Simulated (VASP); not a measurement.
Write the native input for VASP 6.6.1 that does the following.

- Task: relaxation of cell and atoms
- Functional: LDA
- Potentials or basis: VASP PAW LDA potentials, release 64 (Pt, In_d)
- Cutoff: 600 eV
- k mesh: 10 × 10 × 10
- Occupations: fermi-dirac, width 0.05 eV
- Spin: no spin polarisation
- Target pressure: 2 GPa
- Further INCAR settings: ALGO = Normal; EDIFF = 1e-07; IBRION = 2; EDIFFG = -0.01; NSW = 60; ISIF = 3
- Target pressure: 2 GPa

The structure of InPt lies in POSCAR:

```
InPt
1.0
    1.5824430615      0.9136239275      4.3286344515
   -1.5824430615      0.9136239275      4.3286344515
    0.0000000000     -1.8272478551      4.3286344515
Pt In
1 1
Direct
    0.0000000000      0.0000000000      0.0000000000
    0.5000000000      0.5000000000      0.5000000000
```

The cell comes from a database or a generator and needn't be the stable form of this composition.

One way to write it, as run:

INCAR

```
SYSTEM = InPt
PREC = Accurate ; ENCUT = 600
EDIFF = 1E-7 ; ISMEAR = -1
SIGMA = 0.05 ; LREAL = .False.
LASPH = .True. ; NELM = 60
ALGO = Normal ; ISIF = 3
LWAVE = .False. ; LCHARG = .False.
IBRION = 2 ; NSW = 60
EDIFFG = -0.01 ; PSTRESS = 20
```

KPOINTS

```
Automatic mesh
0
Gamma
  10 10 10
  0 0 0
```

Potentials or basis: VASP PAW LDA potentials, release 64 (Pt, In_d).

Run with:

```bash
$ cat potpaw_LDA.64/Pt/POTCAR potpaw_LDA.64/In_d/POTCAR > POTCAR
$ mpirun -np 1 vasp_std > vasp.out
```

Results of the run:

```
Relaxed volume                                         : 17.18 Å³/atom
Relaxed cell                                           : a = 4.622 Å, b = 4.622 Å, c = 4.622 Å, α = 38.50°, β = 38.50°, γ = 38.50°
Space group after relaxing (to 0.05 Å)                 : R-3m (No. 166)
Energy change on relaxing (the enthalpy is what falls) : -44.4 meV/atom
Ionic steps                                            : 9
Pressure after relaxing                                : 2.0 GPa
Band gap on the k mesh                                 : none (metal or under the smearing width)
```

Caveat: the cell is relaxed towards a set pressure, so the enthalpy falls and the energy may rise.

It took 8.8 min on 1 thread of AMD EPYC 9R45 96-Core Processor (Zen 5), on a shared host, peak memory 0.25 GiB.
